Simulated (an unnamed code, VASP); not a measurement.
# MnAs in two plane-wave programs

One calculation is typed for both programs; each brings its own data sets and cutoff. How far apart do they land? The cell is taken from a series of VASP runs on this material, whose earlier steps may have relaxed, scaled or displaced it; both programs get it as it stands.

Program: the unnamed code. Level of theory: plane waves, with VASP 6.6.1 beside it; relaxation of cell and atoms at PBE with D3(BJ), DFT+U. Results are calculated unless marked as measured.

## Step 1: Set-up

Symmetry: P6_3/mmc, No. 194, hexagonal system. Conventional cell: a = 3.762 Å, b = 3.762 Å, c = 5.971 Å, α = 90.00°, β = 90.00°, γ = 120.00°. Nearest to Mn lie 6 As at 2.64 Å. Nearest to As lie 6 Mn at 2.64 Å. Farther neighbours are not listed.

As a file:

```xyz
4
Lattice="3.7619 0.0000 0.0000 -1.8810 3.2579 0.0000 0.0000 0.0000 5.9710" Properties=species:S:1:pos:R:3 pbc="T T T"
Mn    0.0000    0.0000    0.0000
Mn    0.0000    0.0000    2.9855
As    0.0000    2.1719    1.4928
As    1.8810    1.0860    4.4783
```

## Step 2: VASP: relaxation of cell and atoms, PBE with D3(BJ), DFT+U

The relaxed volume is the usual yardstick between codes: its relative difference is about their pressure difference at one cell divided by the bulk modulus.

Lines of VASP's logs that name or quote its potential files are left out.

INCAR

```
SYSTEM = MnAs
PREC = Accurate
ENCUT = 400
EDIFF = 1E-06
NELM = 100
ISMEAR = 0
SIGMA = 0.05
LREAL = .FALSE.
ALGO = Normal
GGA = PE
IVDW = 12
NBANDS = 26
ISPIN = 2
MAGMOM = 4 4 0 0
LDAU = .TRUE.
LDAUTYPE = 2
LDAUL = 2 -1
LDAUU = 3 0
LDAUJ = 0 0
LDAUPRINT = 1
LASPH = .TRUE.
LMAXMIX = 4
LORBIT = 11
LWAVE = .FALSE.
LCHARG = .FALSE.
KPAR = 4
IBRION = 2
NSW = 60
ISIF = 3
EDIFFG = -0.01
```

POSCAR

```
MnAs
1.0
    3.7619062128      0.0000000000      0.0000000000
   -1.8809531064      3.2579063469      0.0000000000
    0.0000000000      0.0000000000      5.9710216440
Mn As
2 2
Direct
    0.0000000000      0.0000000000      0.0000000000
    0.0000000000      0.0000000000      0.5000000000
    0.3333333333      0.6666666667      0.2500000000
    0.6666666667      0.3333333333      0.7500000000
```

KPOINTS

```
Automatic mesh
0
Gamma
6 6 4
0 0 0
```

Potentials, in the order of the species: Mn_pv and As (PBE family, release 64).

The run is started by

```bash
mpirun -np 4 vasp_std
```

Numbers of over 12 decimals in the logs are rounded to 6 here.

Log:

```text
[banner, memory and clock lines left out]
running    4 mpi-ranks, on    1 nodes
 distrk:  each k-point on    1 cores,    4 groups
 distr:  one band on    1 cores,    1 groups

 POSCAR found type information on POSCAR MnAs
 POSCAR found :  2 types and       4 ions
 LDA part: xc-table for (Slater+PW92), standard interpolation
 POSCAR, INCAR and KPOINTS ok, starting setup
 FFT: planning ... GRIDC
 FFT: planning ... GRID_SOFT
 FFT: planning ... GRID
 WAVECAR not read
 entering main loop
       N       E                     dE             d eps       ncg     rms          rms(c)
DAV:   1     0.293964868824E+03    0.29396E+03   -0.17726E+04  2456   0.123E+03
DAV:   2    -0.801146953316E+01   -0.30198E+03   -0.29087E+03  2210   0.360E+02
DAV:   3    -0.253645421535E+02   -0.17353E+02   -0.16921E+02  2548   0.926E+01
DAV:   4    -0.257302669086E+02   -0.36572E+00   -0.36456E+00  2412   0.129E+01
DAV:   5    -0.257349797447E+02   -0.47128E-02   -0.47120E-02  2494   0.172E+00    0.152E+01
DAV:   6    -0.256177881176E+02    0.11719E+00   -0.29889E+01  2350   0.569E+01    0.195E+01
DAV:   7    -0.247882532509E+02    0.82953E+00   -0.56145E+00  2294   0.273E+01    0.737E+00
DAV:   8    -0.248809674699E+02   -0.92714E-01   -0.44806E-01  2540   0.504E+00    0.432E+00
DAV:   9    -0.248479752658E+02    0.32992E-01   -0.96319E-02  2462   0.286E+00    0.177E+00
DAV:  10    -0.248794794079E+02   -0.31504E-01   -0.29258E-02  2394   0.189E+00    0.472E-01
DAV:  11    -0.248817266750E+02   -0.22473E-02   -0.55178E-03  2478   0.504E-01    0.126E-01
DAV:  12    -0.248818842746E+02   -0.15760E-03   -0.52396E-04  2286   0.179E-01    0.704E-02
DAV:  13    -0.248819399850E+02   -0.55710E-04   -0.10834E-04  2614   0.775E-02    0.418E-02
DAV:  14    -0.248819466505E+02   -0.66654E-05   -0.17429E-05  2318   0.339E-02    0.280E-02
DAV:  15    -0.248819518175E+02   -0.51670E-05   -0.44785E-06  2070   0.196E-02    0.728E-03
DAV:  16    -0.248819516972E+02    0.12031E-06   -0.25292E-06  1770   0.929E-03
   1 F= -.26254900E+02 E0= -.26254278E+02  d E =-.262549E+02  mag=     7.9928
 curvature:   0.00 expect dE= 0.000E+00 dE for cont linesearch  0.000E+00
 trial: gam= 0.00000 g(F)=  0.154E-46 g(S)=  0.475E-06 ort = 0.000E+00 (trialstep = 0.100E+01)
 search vector abs. value=  0.475E-06
 reached required accuracy - stopping structural energy minimisation
```

From OUTCAR (step 2):

```text
ion  position               nearest neighbor table
   1  0.000  0.000  0.000-   3 2.64   4 2.64   3 2.64   4 2.64   4 2.64   3 2.64   2 2.99   2 2.99

  LATTYP: Found a hexagonal cell.
 ALAT       =     3.7619062128
 C/A-ratio  =     1.5872329894

 Subroutine GETGRP returns: Found 24 space group operations
 (whereof 12 operations were pure point group operations)

The static configuration has the point symmetry D_3d.
 The point group associated with its full space group is D_6h.

 Found     21 irreducible k-points:

   k-points           NKPTS =     21   k-points in BZ     NKDIM =     21   number of bands    NBANDS=     26

   dimension x,y,z NGX =    28 NGY =   28 NGZ =   40
   dimension x,y,z NGXF=    56 NGYF=   56 NGZF=   80

   ENCUT  =  400.0 eV  29.40 Ry    5.42 a.u.   6.13  6.13  9.74*2*pi/ulx,y,z

   NELECT =      36.0000    total number of electrons

 k-points in reciprocal lattice and weights: Automatic mesh
   0.00000000  0.00000000  0.00000000       0.007
   0.16666667  0.00000000  0.00000000       0.042
   0.33333333 -0.00000000  0.00000000       0.042
   0.50000000 -0.00000000  0.00000000       0.021
   0.16666667  0.16666667  0.00000000       0.042
   0.33333333  0.16666667  0.00000000       0.083
   0.33333333  0.33333333  0.00000000       0.014
   0.00000000  0.00000000  0.25000000       0.014
   0.16666667  0.00000000  0.25000000       0.083
[...]
0.33333333  0.16666667  0.50000000       0.083
   0.33333333  0.33333333  0.50000000       0.014

atom =   1  type =  1  l = 2

 onsite density matrix

spin component  1

  0.9044 -0.0000  0.0000  0.0214  0.0000
 -0.0000  0.8861 -0.0000 -0.0000  0.0214
  0.0000 -0.0000  0.9206  0.0000 -0.0000
  0.0214 -0.0000  0.0000  0.8861 -0.0000
  0.0000  0.0214 -0.0000 -0.0000  0.9044

spin component  2

  0.0763  0.0000  0.0000 -0.0639 -0.0000
  0.0000  0.1190  0.0000 -0.0000 -0.0639
  0.0000  0.0000  0.0528  0.0000 -0.0000
 -0.0639 -0.0000  0.0000  0.1190  0.0000
 -0.0000 -0.0639 -0.0000  0.0000  0.0763

 occupancies and eigenvectors

  o =  0.0302  v =  0.0000  0.0000  0.0000  0.0000  0.0000 -0.0000  0.5844  0.0000 -0.0000  0.8115      0.0000  0.0000  0.0000  0.0000  0.0000  0.0000  0.0000  0.0000  0.0000  0.0000
  o =  0.0302  v =  0.0000  0.0000  0.0000  0.0000  0.0000 -0.8115 -0.0000  0.0000 -0.5844 -0.0000      0.0000  0.0000  0.0000  0.0000  0.0000  0.0000  0.0000  0.0000  0.0000  0.0000
  o =  0.0528  v =  0.0000  0.0000  0.0000  0.0000  0.0000 -0.0000  0.0000 -1.0000 -0.0000  0.0000      0.0000  0.0000  0.0000  0.0000  0.0000  0.0000  0.0000  0.0000  0.0000  0.0000
  o =  0.1651  v =  0.0000  0.0000  0.0000  0.0000  0.0000  0.0000 -0.8115 -0.0000 -0.0000  0.5844      0.0000  0.0000  0.0000  0.0000  0.0000  0.0000  0.0000  0.0000  0.0000  0.0000
  o =  0.1651  v =  0.0000  0.0000  0.0000  0.0000  0.0000 -0.5844 -0.0000 -0.0000  0.8115  0.0000      0.0000  0.0000  0.0000  0.0000  0.0000  0.0000  0.0000  0.0000  0.0000  0.0000
  o =  0.8720  v =  0.0000 -0.8345  0.0000 -0.0000  0.5510  0.0000  0.0000  0.0000  0.0000  0.0000      0.0000  0.0000  0.0000  0.0000  0.0000  0.0000  0.0000  0.0000  0.0000  0.0000
  o =  0.8720  v =  0.5510  0.0000 -0.0000 -0.8345 -0.0000  0.0000  0.0000  0.0000  0.0000  0.0000      0.0000  0.0000  0.0000  0.0000  0.0000  0.0000  0.0000  0.0000  0.0000  0.0000
  o =  0.9185  v =  0.0000  0.5510  0.0000 -0.0000  0.8345  0.0000  0.0000  0.0000  0.0000  0.0000      0.0000  0.0000  0.0000  0.0000  0.0000  0.0000  0.0000  0.0000  0.0000  0.0000
  o =  0.9185  v = -0.8345  0.0000 -0.0000 -0.5510 -0.0000  0.0000  0.0000  0.0000  0.0000  0.0000      0.0000  0.0000  0.0000  0.0000  0.0000  0.0000  0.0000  0.0000  0.0000  0.0000
  o =  0.9206  v =  0.0000  0.0000 -1.0000  0.0000  0.0000  0.0000  0.0000  0.0000  0.0000  0.0000      0.0000  0.0000  0.0000  0.0000  0.0000  0.0000  0.0000  0.0000  0.0000  0.0000

atom =   2  type =  1  l = 2

 onsite density matrix

spin component  1

  0.9044  0.0000 -0.0000 -0.0214  0.0000
  0.0000  0.8861  0.0000 -0.0000 -0.0214
 -0.0000  0.0000  0.9206  0.0000 -0.0000
 -0.0214 -0.0000  0.0000  0.8861  0.0000
  0.0000 -0.0214 -0.0000  0.0000  0.9044

spin component  2

  0.0763 -0.0000  0.0000  0.0639 -0.0000
 -0.0000  0.1190 -0.0000 -0.0000  0.0639
  0.0000 -0.0000  0.0528 -0.0000 -0.0000
  0.0639 -0.0000 -0.0000  0.1190 -0.0000
 -0.0000  0.0639 -0.0000 -0.0000  0.0763

 occupancies and eigenvectors

  o =  0.0302  v =  0.0000  0.0000  0.0000  0.0000  0.0000 -0.0000 -0.5844  0.0000  0.0000  0.8115      0.0000  0.0000  0.0000  0.0000  0.0000  0.0000  0.0000  0.0000  0.0000  0.0000
  o =  0.0302  v =  0.0000  0.0000  0.0000  0.0000  0.0000 -0.8115  0.0000  0.0000  0.5844 -0.0000      0.0000  0.0000  0.0000  0.0000  0.0000  0.0000  0.0000  0.0000  0.0000  0.0000
  o =  0.0528  v =  0.0000  0.0000  0.0000  0.0000  0.0000  0.0000  0.0000  1.0000 -0.0000 -0.0000      0.0000  0.0000  0.0000  0.0000  0.0000  0.0000  0.0000  0.0000  0.0000  0.0000
  o =  0.1651  v =  0.0000  0.0000  0.0000  0.0000  0.0000  0.0000  0.8115 -0.0000  0.0000  0.5844      0.0000  0.0000  0.0000  0.0000  0.0000  0.0000  0.0000  0.0000  0.0000  0.0000
  o =  0.1651  v =  0.0000  0.0000  0.0000  0.0000  0.0000 -0.5844  0.0000 -0.0000 -0.8115  0.0000      0.0000  0.0000  0.0000  0.0000  0.0000  0.0000  0.0000  0.0000  0.0000  0.0000
  o =  0.8720  v = -0.0000  0.8345  0.0000 -0.0000  0.5510  0.0000  0.0000  0.0000  0.0000  0.0000      0.0000  0.0000  0.0000  0.0000  0.0000  0.0000  0.0000  0.0000  0.0000  0.0000
  o =  0.8720  v =  0.5510  0.0000  0.0000  0.8345  0.0000  0.0000  0.0000  0.0000  0.0000  0.0000      0.0000  0.0000  0.0000  0.0000  0.0000  0.0000  0.0000  0.0000  0.0000  0.0000
  o =  0.9185  v =  0.0000  0.5510 -0.0000 -0.0000 -0.8345  0.0000  0.0000  0.0000  0.0000  0.0000      0.0000  0.0000  0.0000  0.0000  0.0000  0.0000  0.0000  0.0000  0.0000  0.0000
  o =  0.9185  v =  0.8345 -0.0000  0.0000 -0.5510  0.0000  0.0000  0.0000  0.0000  0.0000  0.0000      0.0000  0.0000  0.0000  0.0000  0.0000  0.0000  0.0000  0.0000  0.0000  0.0000
  o =  0.9206  v =  0.0000 -0.0000 -1.0000 -0.0000  0.0000  0.0000  0.0000  0.0000  0.0000  0.0000      0.0000  0.0000  0.0000  0.0000  0.0000  0.0000  0.0000  0.0000  0.0000  0.0000

 average (electrostatic) potential at core
       1 -69.0789       2 -69.0789       3 -48.2388       4 -48.2388

 E-fermi :   6.2656

 spin component 1
 k-point     1 :       0.0000    0.0000    0.0000
  band No.  band energies     occupation
    ...
     15       1.8321      1.00000
     16       1.8321      1.00000
     17       2.4067      1.00000
     18       2.4067      1.00000
     19       3.4928      1.00000
     20       6.8462      0.00000
     21       6.8462      0.00000
     22       7.3866      0.00000
     23       8.2960      0.00000
     24       8.2960      0.00000
    ...

 k-point     2 :       0.1667    0.0000    0.0000
  band No.  band energies     occupation
    ...
     17       2.3139      1.00000
     18       2.3986      1.00000
     19       3.4712      1.00000
     20       4.8943      1.00000
     21       6.1143      0.99999
     22       6.6828      0.00000
     23       7.5834      0.00000
     24       8.3799      0.00000
     25      11.0042      0.00000
     26      11.7948      0.00000

 k-point     3 :       0.3333   -0.0000    0.0000
  band No.  band energies     occupation
    ...
     18       2.3839      1.00000
     19       3.1276      1.00000
     20       3.3681      1.00000
     21       4.8294      1.00000
     22       4.9588      1.00000
     23       7.0463      0.00000
     24       8.4408      0.00000
     25      10.4705      0.00000
     26      11.0872      0.00000

 k-point     4 :       0.5000   -0.0000    0.0000
  band No.  band energies     occupation
    ...
     19       2.5172      1.00000
     20       3.0211      1.00000
     21       3.9554      1.00000
     22       4.3933      1.00000
     23       6.0816      1.00000
     24       8.4572      0.00000
     25      10.3783      0.00000
     26      10.4511      0.00000

 k-point     5 :       0.1667    0.1667    0.0000
  band No.  band energies     occupation
    ...
     17       2.2284      1.00000
     18       2.3792      1.00000
     19       3.4584      1.00000
     20       3.5068      1.00000
     21       4.3045      1.00000
     22       6.8132      0.00000
     23       6.8790      0.00000
     24       7.4590      0.00000
     25      10.6532      0.00000
     26      12.3493      0.00000

 k-point     6 :       0.3333    0.1667    0.0000
  band No.  band energies     occupation
    ...
     18       2.4524      1.00000
     19       2.6360      1.00000
     20       3.2319      1.00000
     21       3.6383      1.00000
     22       5.1883      1.00000
     23       6.2998      0.16677
     24       6.7243      0.00000
     25       9.2866      0.00000
     26      11.9255      0.00000

 Edisp (eV)   -1.37295

  Total       0.00435     0.00435    -0.00124    -0.00000     0.00000     0.00000
  in kB       0.09527     0.09527    -0.02718    -0.00000     0.00000     0.00000
  external pressure =        0.05 kB  Pullay stress =        0.00 kB

  energy-cutoff  :      400.00
  volume of cell :       73.18
      direct lattice vectors                 reciprocal lattice vectors
     3.761906213  0.000000000  0.000000000     0.265822682  0.153472797  0.000000000
    -1.880953106  3.257906347  0.000000000     0.000000000  0.306945594  0.000000000
     0.000000000  0.000000000  5.971021644     0.000000000  0.000000000  0.167475528

 POSITION                                       TOTAL-FORCE (eV/Angst)
 -----------------------------------------------------------------------------------
      0.00000      0.00000      0.00000        -0.000000      0.000000     -0.000000
      0.00000      0.00000      2.98551        -0.000000      0.000000     -0.000000
     -0.00000      2.17194      1.49276         0.000000      0.000000     -0.000000
      1.88095      1.08597      4.47827        -0.000000     -0.000000      0.000000
 -----------------------------------------------------------------------------------
    total drift:                               -0.000000      0.000000     -0.000000

  FREE ENERGIE OF THE ION-ELECTRON SYSTEM (eV)
  ---------------------------------------------------
  free  energy   TOTEN  =       -26.2549003568 eV

  energy  without entropy=      -26.2536556776  energy(sigma->0) =      -26.25427802

 reached required accuracy - stopping structural energy minimisation

 total charge
# of ion       s       p       d       tot
------------------------------------------
    1        0.277   6.230   4.925  11.432
    2        0.277   6.230   4.925  11.432
    3        1.242   1.534   0.032   2.807
    4        1.242   1.534   0.032   2.807
--------------------------------------------------
tot          3.038  15.528   9.912  28.478

 magnetization (x)
# of ion       s       p       d       tot
------------------------------------------
    1        0.049   0.033   4.050   4.131
    2        0.049   0.033   4.050   4.131
    3        0.020  -0.226   0.009  -0.197
    4        0.020  -0.226   0.009  -0.197
--------------------------------------------------
tot          0.137  -0.386   8.118   7.869

[... 6 further parts left out ...]
```

The magnetic state follows from one typed start and may not be the lowest. A U on the itinerant d states of such a compound is hard to justify; it moves the bands at the Fermi level and favours large moments.

[end of part 1 of 2]

[Lines on the potential files, build, host, timing and source positions are cut from VASP's logs without a mark.]

[Logs are printed without paths, hosts, clocks, repeated set-up lines and the standing remarks that a program may print on its own settings, such as how far it seeks lower states.]

[Hosts, paths, dates, database ids (printed as entryN), source tags and the programs' standing remarks are cut or masked in the printed files.]
